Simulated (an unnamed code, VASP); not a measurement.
# Cross-check of BaZrO3 between VASP and the unnamed code, part 3 of 3

One calculation is typed for both programs; each brings its own data sets and cutoff. How far apart do they land? The cell is taken from a series of VASP runs on this material, whose earlier steps may have relaxed, scaled or displaced it; both programs get it as it stands.

VASP 6.6.1 and the unnamed code.

So far: The structure; VASP: zone-centre phonons, PBEsol.

## (3) the unnamed code: zone-centre phonons, PBEsol

Level of this step: the unnamed code beside VASP: Kohn-Sham DFT, plane waves, PBEsol (unnamed code).

The unnamed code runs on its default PAW (the set named soft_2) files.

The same cell, functional and mesh now go to the unnamed code, which takes its cutoff from its data sets.

Contents of input.yaml:

```yaml
crystal:
  lattice:
    - [4.1907263691, 0.0, 0.0]
    - [0.0, 4.1907263691, 0.0]
    - [0.0, 0.0, 4.1907263691]
  atoms:
    - { symbol: Ba, position: [0.0, 0.0, 0.0] }
    - { symbol: Zr, position: [0.5, 0.5, 0.5] }
    - { symbol: O, position: [0.5, 0.5, 0.0] }
    - { symbol: O, position: [0.5, 0.0, 0.5] }
    - { symbol: O, position: [0.0, 0.5, 0.5] }
hamiltonian:
  xc: pbesol
  pseudopotentials: { kind: paw }
kpoints:
  mp_grid: { grid: [6, 6, 6] }
scf:
  occupations: { method: fixed }
phonons:
  method: dfpt
  qpoints: [[0, 0, 0]]
  dielectric: true
  rigid_motions: translations
```

The run is started by

```sh
> dft run input.yaml --threads 4 --pin off --max-ram 9216MiB --backend cpu --events-out ev --progress --plain --runs-dir out
```

Numbers of over 12 decimals in the logs are rounded to 6 here.

The log of the run:

```text
Engine: dft, aarch64-unknown-linux-gnu
Pseudopotentials: kind: paw
Pseudopotential: Ba, paw, valence charge 10, recommended cutoff 420 eV (normal), Ba.paw
Pseudopotential: Zr, paw, valence charge 12, recommended cutoff 420 eV (normal), Zr.paw
Pseudopotential: O, paw, valence charge 6, recommended cutoff 420 eV (normal), O.paw
Functional definition: PBEsol
  exchange = pbesol_x
  correlation = pbesol_c
Crystal: 5 atoms, lattice volume = 73.598 Å³
Basis set: ecut = 420 eV, 1419 PW (Γ), exchange–correlation on 60×60×60 points (8 copies of the dense FFT grid, shifted against one another)
Bands: 25, of which v1, the nominal top of the filled ones, is band 20 counted from 1 (19 counted from 0)
Symmetry: 48 space group operations
k-points: 80 of 216 (irreducible under 2 space group operations, time reversal used)
Non-local potential: Ba, projectors of the file, l = 0: 3, l = 1: 2, l = 2: 2, l = 3: 2
Non-local potential: Zr, projectors of the file, l = 0: 3, l = 1: 2, l = 2: 2, l = 3: 2
Non-local potential: O, projectors of the file, l = 0: 2, l = 1: 2, l = 2: 1
PAW form: soft (Blöchl's): semilocal exchange-correlation on the pseudo side does not see the compensation charge
PAW frozen core: Ba, regenerated for the run's functional, and the local potential with it (the file was generated under x = pbe(κ = 0.804, μ = 0.219515), c = pbe(β = 0.066725))
PAW frozen core: Zr, regenerated for the run's functional, and the local potential with it (the file was generated under x = pbe(κ = 0.804, μ = 0.219515), c = pbe(β = 0.066725))
PAW frozen core: O, regenerated for the run's functional, and the local potential with it (the file was generated under x = pbe(κ = 0.804, μ = 0.219515), c = pbe(β = 0.066725))
PAW one-centre angular grid: Ba, 194 points (default); XC on 64 Gauss nodes
PAW one-centre angular grid: Zr, 590 points (default); XC on 64 Gauss nodes
PAW one-centre angular grid: O, 110 points (default); XC on 64 Gauss nodes
Initial density: superposition of atomic densities (neutral atoms: chi_scale 0, normalization atom), corrected by the library's trained network
Initial wavefunctions: pseudopotential atomic-orbital guess
Functional: x = pbesol(κ = 0.804, μ = 0.123457), c = pbesol(β = 0.046)
SCF iter   1: F=—  HF=-11683.030691 eV  |F-HF|=—  |Δ(HF+E_count)|=         —  Δρ=1.60e-2  dr2=1.63e-1  ethr=1.77e-3  ⟨swp⟩=4.5  Hψ=8588  notcnv=0  defer=181
preconditioner: auto → Resta (q_TF=auto, 2.465 Å⁻¹)  ε∞=3.8  [insulator: Δε(μ)=2.920 eV  Ē_g=15.981 eV  n_scr=18 (ndim 8)  ℏωp=26.7 eV  f_vac=0.000  ε∞_Penn≈3.8]
SCF iter   2: F=—  HF=-11682.993894 eV  |F-HF|=—  |Δ(HF+E_count)|=   3.68e-2  Δρ=4.97e-3  dr2=1.23e-2  ethr=4.06e-4  ⟨swp⟩=2.1  Hψ=3947  notcnv=0  defer=209
SCF iter   3: F=—  HF=-11682.991073 eV  |F-HF|=—  |Δ(HF+E_count)|=   2.82e-3  Δρ=1.16e-3  dr2=7.53e-4  ethr=3.06e-5  ⟨swp⟩=2.2  Hψ=3287  notcnv=0  defer=225
SCF iter   4: F=—  HF=-11682.991063 eV  |F-HF|=—  |Δ(HF+E_count)|=   9.70e-6  Δρ=1.52e-4  dr2=1.06e-5  ethr=1.88e-6  ⟨swp⟩=2.0  Hψ=3691  notcnv=0  defer=230
SCF iter   5: F=—  HF=-11682.991071 eV  |F-HF|=—  |Δ(HF+E_count)|=   7.76e-6  Δρ=3.59e-5  dr2=9.40e-7  ethr=2.66e-8  ⟨swp⟩=2.0  Hψ=3341  notcnv=0  defer=109
SCF iter   6: F=—  HF=-11682.991070 eV  |F-HF|=—  |Δ(HF+E_count)|=   1.13e-6  Δρ=9.22e-6  dr2=5.77e-8  ethr=2.35e-9  ⟨swp⟩=2.0  Hψ=3504  notcnv=0  defer=91
SCF iter   7: F=—  HF=-11682.991070 eV  |F-HF|=—  |Δ(HF+E_count)|=   7.95e-8  Δρ=1.35e-6  dr2=1.38e-9  ethr=1.44e-10  ⟨swp⟩=2.0  Hψ=3255  notcnv=0  defer=91
SCF iter   8: F=-11682.991070 eV  HF=-11682.991070 eV  |F-HF|=3.64e-12  |Δ(HF+E_count)|=   1.24e-9  Δρ=1.95e-7  dr2=2.31e-11  ethr=1.00e-12  ⟨swp⟩=13.0  Hψ=15094  notcnv=0
SCF 1 converged in 8 iterations: F = -11682.991070 eV  dr2 = 2.31e-11
  greatest PAW one-centre occupation: 0.996 electrons in one spin orbital (limit 2), on the Zr atom at site 1 (counted from 0), in its partial waves of l = 0
DFPT response loops at Γ: preconditioner auto → none (the input reference at scf.mixing.eps_inf says where Resta's filter doesn't serve); β = 0.50; Broyden in place of MSR1
── the response to a field inside a basis, on 6×6×6 k-points: an SCF that follows is theirs, and a resumed run solves both again ──
Bands: 21, of which v1, the nominal top of the filled ones, is band 20 counted from 1 (19 counted from 0)
k-points: 10 of 216
Initial density: handed on by an earlier stage of this run
Initial wavefunctions: pseudopotential atomic-orbital guess (no wavefunctions were taken with the density)
Eigensolver: Dense (10 Hₖ)
SCF iter   1: F=—  HF=-11682.990553 eV  |F-HF|=—  |Δ(HF+E_count)|=         —  Δρ=4.95e-4  dr2=3.14e-5  ethr=1.00e-1
preconditioner: auto → Resta (q_TF=auto, 2.465 Å⁻¹)  ε∞=4.2  [insulator: Δε(μ)=3.544 eV  Ē_g=14.978 eV  n_scr=18 (ndim 8)  ℏωp=26.7 eV  f_vac=0.000  ε∞_Penn≈4.2]
SCF iter   2: F=—  HF=-11682.990553 eV  |F-HF|=—  |Δ(HF+E_count)|=   5.39e-7  Δρ=2.24e-4  dr2=1.17e-5  ethr=7.85e-8
SCF iter   3: F=—  HF=-11682.990554 eV  |F-HF|=—  |Δ(HF+E_count)|=   9.01e-7  Δρ=1.05e-4  dr2=1.25e-6  ethr=2.93e-8
SCF iter   4: F=-11682.990555 eV  HF=-11682.990555 eV  |F-HF|=4.11e-9  |Δ(HF+E_count)|=   4.00e-7  Δρ=4.35e-6  dr2=1.11e-8  ethr=3.13e-9
SCF 1 converged in 4 iterations: F = -11682.990555 eV  dr2 = 1.11e-8
DFPT response loops at Γ: mixed as the last ones told, above
SCF converged after 8 iterations
Free energy (F): -11682.991070 eV
Harris-Foulkes:  -11682.991070 eV  (|F-HF|=3.64e-12)
Internal energy: -11682.991070 eV  (E = F + TS)
E sigma→0 (E₀):  -11682.991070 eV
Fermi energy:    9.678897 eV
--- Per-component energies (eV) ---
  E_band       = -95.451681
  E_kinetic    = 1030.579562
  E_local      = -1936.880073  (includes V_loc(G=0)·N_el)
  E_nonlocal   = 279.795141
  E_hartree    = 683.034722
  E_xc         = -550.027103
  E_vxc        = -611.831768  (∫ρ·V_xc dr)
  E_paw        = -8495.752236  (= ΣΔE_a)
  E_vpaw       = -223.191160  (= ΣTr[D̂ρ^β])
  E_aug_tail   = 0.007328  (compensation charges beyond the density's cutoff)
  E_ewald      = -2694.171429
  E_core_change = 0.423017  (= ΣΔE_core)
  E_smearing   = -0.000000  (= −TS)
  E_closure    = -0.000000  (closes the sum)
  Σ components = -11682.991070   (vs F -11682.991070, Δ=0.00e0)
--- Band table (eV; the first three rows and the last of 80) ---
  k-point 0: bands = [... 16 lower, 8.6635, 9.4863, 9.4863, 9.4863, 12.8374, 12.8374, 12.8374, 14.3193, ... 1 higher]
  k-point 1: bands = [... 16 lower, 8.4751, 8.8256, 9.3989, 9.3989, 12.9203, 13.4482, 13.4482, 14.7441, ... 1 higher]
  k-point 2: bands = [... 16 lower, 8.1181, 8.1474, 9.2912, 9.2912, 13.1061, 14.6732, 14.6732, 15.6308, ... 1 higher]
  k-point 79: bands = [... 16 lower, 7.1633, 9.6789, 9.6789, 9.6789, 15.6739, 15.6739, 15.6739, 16.6734, ... 1 higher]
--- Phonons (Γ-DFPT): 4 representative perturbations + reference, on 80 of 216 k-points (Σ response iterations 12) ---
  k mesh reduced under 2 symmetry operations, with k and −k counted as one. Each operation leaves every solved perturbation unchanged. A smaller set is not considered because the run solves the response to a homogeneous field
  ASR residual: 2.215e-4 → 0.000e0 eV/Å²; symmetrization residual: 4.113e-6 eV/Å²
  ASR residual per site (eV/Å²): 4.39e-5 2.21e-4 2.82e-5 2.82e-5 2.82e-5
  Γ frequencies (cm⁻¹): 0.00 0.00 0.00 84.63 84.63 84.63 175.80 175.80 175.80 187.26 187.26 187.26 492.84 492.84 492.84
  ε∞ (high-frequency dielectric tensor):
        4.933026    -0.000000     0.000000
       -0.000000     4.933026     0.000000
        0.000000     0.000000     4.933026
  ε⁰ (static dielectric tensor: ions relaxed, cell fixed):
       80.388031    -0.000000    -0.000000
       -0.000000    80.388031     0.000000
       -0.000000     0.000000    80.388031
  ε⁰ − ε∞ (ionic part):
       75.455006    -0.000000    -0.000000
       -0.000000    75.455006     0.000000
       -0.000000     0.000000    75.455006
  softest optical mode at Γ: 84.63 cm⁻¹; the repairs (sum rule, projections) moved no ω² at Γ by more than (1.31 cm⁻¹)²
  Born effective charges Z* (e; rows j = field, columns β = displacement):
    site 0:
         2.74659   -0.00000    0.00000
        -0.00000    2.74659    0.00000
        -0.00000    0.00000    2.74659
    site 1:
         6.09994   -0.00000    0.00000
        -0.00000    6.09994    0.00000
        -0.00000    0.00000    6.09994
    site 2:
        -2.01423    0.00000    0.00000
        -0.00000   -2.01423    0.00000
        -0.00000    0.00000   -4.81807
    site 3:
        -2.01423   -0.00000    0.00000
        -0.00000   -4.81807    0.00000
         0.00000    0.00000   -2.01423
    site 4:
        -4.81807    0.00000    0.00000
         0.00000   -2.01423    0.00000
        -0.00000    0.00000   -2.01423
  Z* charge neutrality: 1.105e-2 e pre-enforcement
  solved inside a basis spanned on kpoints, on 6×6×6 k-points, its susceptibility summed on 10×10×10: ε∞ is read to err by 1.7e-2, Z* by 3.4e-2 e (field_mesh: kpoints solves on kpoints); Z* is corrected for what the basis lacks
  optical modes at Γ without the LO–TO term, one row a degenerate level:
      ω (cm⁻¹)  modes    IR ((D/Å)²/amu)
[...]
optical modes at Γ + LO–TO along q̂ = [1.0000, 0.0000, 0.0000]:
      ω (cm⁻¹)  modes    IR ((D/Å)²/amu)
[...]
optical modes at Γ + LO–TO along q̂ = [0.0000, 1.0000, 0.0000]:
      ω (cm⁻¹)  modes    IR ((D/Å)²/amu)
[...]
682.22      1            49.8177
  optical modes at Γ + LO–TO along q̂ = [0.0000, 0.0000, 1.0000]:
      ω (cm⁻¹)  modes    IR ((D/Å)²/amu)
         84.63      2            26.7656
        127.41      1             0.1272
        175.80      3             0.0000
        187.26      2            45.9216
        362.73      1             5.9084
        492.84      2            39.0194
        682.22      1            49.8177
--- Phonons (arbitrary-q DFPT): 1 explicit q-point ---
  q = [0, 0, 0] (of the zone-centre solve; hermiticity 6.80e-7, symmetrization 1.78e-7): -0.00 0.00 0.00 84.63 84.63 84.63 175.80 175.80 175.80 187.26 187.26 187.26 492.84 492.84 492.84
  sum rule: each row above includes the acoustic sum rule's correction from the zone centre's row sums; it moved no ω² by more than (0.81 cm⁻¹)²
```

Run time: 37 s. Hardware: 4 threads of Arm Neoverse V2, shared host; peak memory 0.98 GiB.

## (4) Comparison

Known differences besides the potentials themselves: the cutoff is 420 eV in the unnamed code and 520 eV in VASP; the unnamed code makes its cores anew for this functional, VASP keeps those of its PBE data sets; VASP leaves aspherical gradient terms in its spheres out (LASPH is not set), the unnamed code keeps them. Total energies have different zeros and are not compared.

Compared:

```csv
quantity,unnamed code,VASP,difference
ε∞ xx,4.93,4.95,-0.26 %
ε∞ yy,4.93,4.95,-0.26 %
ε∞ zz,4.93,4.95,-0.26 %
Born charge of Ba1 (mean of the diagonal) (e),2.75,2.73,+0.01
Born charge of Zr2 (mean of the diagonal) (e),6.10,6.12,-0.02
Born charge of O3 (mean of the diagonal) (e),-2.95,-2.95,0.00
optical mode 1 to 3 (cm⁻¹),84.6,101.4,-16.53 %
optical mode 4 to 6 (cm⁻¹),175.8,184.0,-4.46 %
optical mode 7 to 9 (cm⁻¹),187.3,191.9,-2.41 %
optical mode 10 to 12 (cm⁻¹),492.8,498.9,-1.21 %
```

Modes are paired by rising frequency and degeneracy, not by their patterns, so a pair may still set unlike modes beside each other.

## (5) Further runs

Further runs change the set-up of one program: the unnamed code's method, potentials or start, or VASP's data sets, cutoff or form of LDA. The table gives the unnamed code less VASP for each quantity, since a change that brings one quantity closer may part another.

```csv
run,ε∞ xx (%),ε∞ yy (%),ε∞ zz (%),optical mode 1 to 3 (%),optical mode 4 to 6 (%),optical mode 7 to 9 (%)
as above,-0.26,-0.26,-0.26,-17,-4.5,-2.4
cores kept as stored,-0.26,-0.26,-0.26,-16,-4.5,-2.4
The unnamed code's all-electron LAPW method,,,,-16,-4.2,-2.7
The unnamed code's larger PAW set (cutoff 900 eV),-0.26,-0.26,-0.26,-16,-4.3,-2.6
norm-conserving potentials (cutoff 1143 eV),-0.61,-0.61,-0.61,-17,-4.4,-2.4
```

Wall times of the further runs, in the table's order: the unnamed code 38 s, the unnamed code 2.4 min, the unnamed code 1.7 min and the unnamed code 2 min, on 4 threads of Arm Neoverse V2, shared host.

## (6) Summary of results

| Property | Result |
| --- | --- |
| r.m.s. difference of the optical zone-centre modes, each program's sorted by frequency (zone-centre phonons, PBEsol) | 10 cm⁻¹ |
| difference in optical mode 1 to 3 (zone-centre phonons, PBEsol) | -16.5 % |

The r.m.s. difference of the optical zone-centre modes, each program's sorted by frequency is 10 cm⁻¹ (zone-centre phonons, PBEsol). Among the rows given in per cent, the largest difference of the zone-centre phonons, PBEsol pair is in optical mode 1 to 3, -16.5 %. Zone-centre phonons, PBEsol, norm-conserving potentials (cutoff 1143 eV): the difference in ε∞ xx goes from -0.26 to -0.61 %; the difference in ε∞ yy goes from -0.26 to -0.61 %; the difference in ε∞ zz goes from -0.26 to -0.61 %. How closely two codes agree says nothing of how well the functional describes the real material.

[Lines on the potential files, build, host, timing and source positions are cut from VASP's logs without a mark.]

[Logs are printed without paths, hosts, clocks, repeated set-up lines and the standing remarks that a program may print on its own settings, such as how far it seeks lower states.]

[Hosts, paths, dates, database ids (printed as entryN), source tags and the programs' standing remarks are cut or masked in the printed files.]
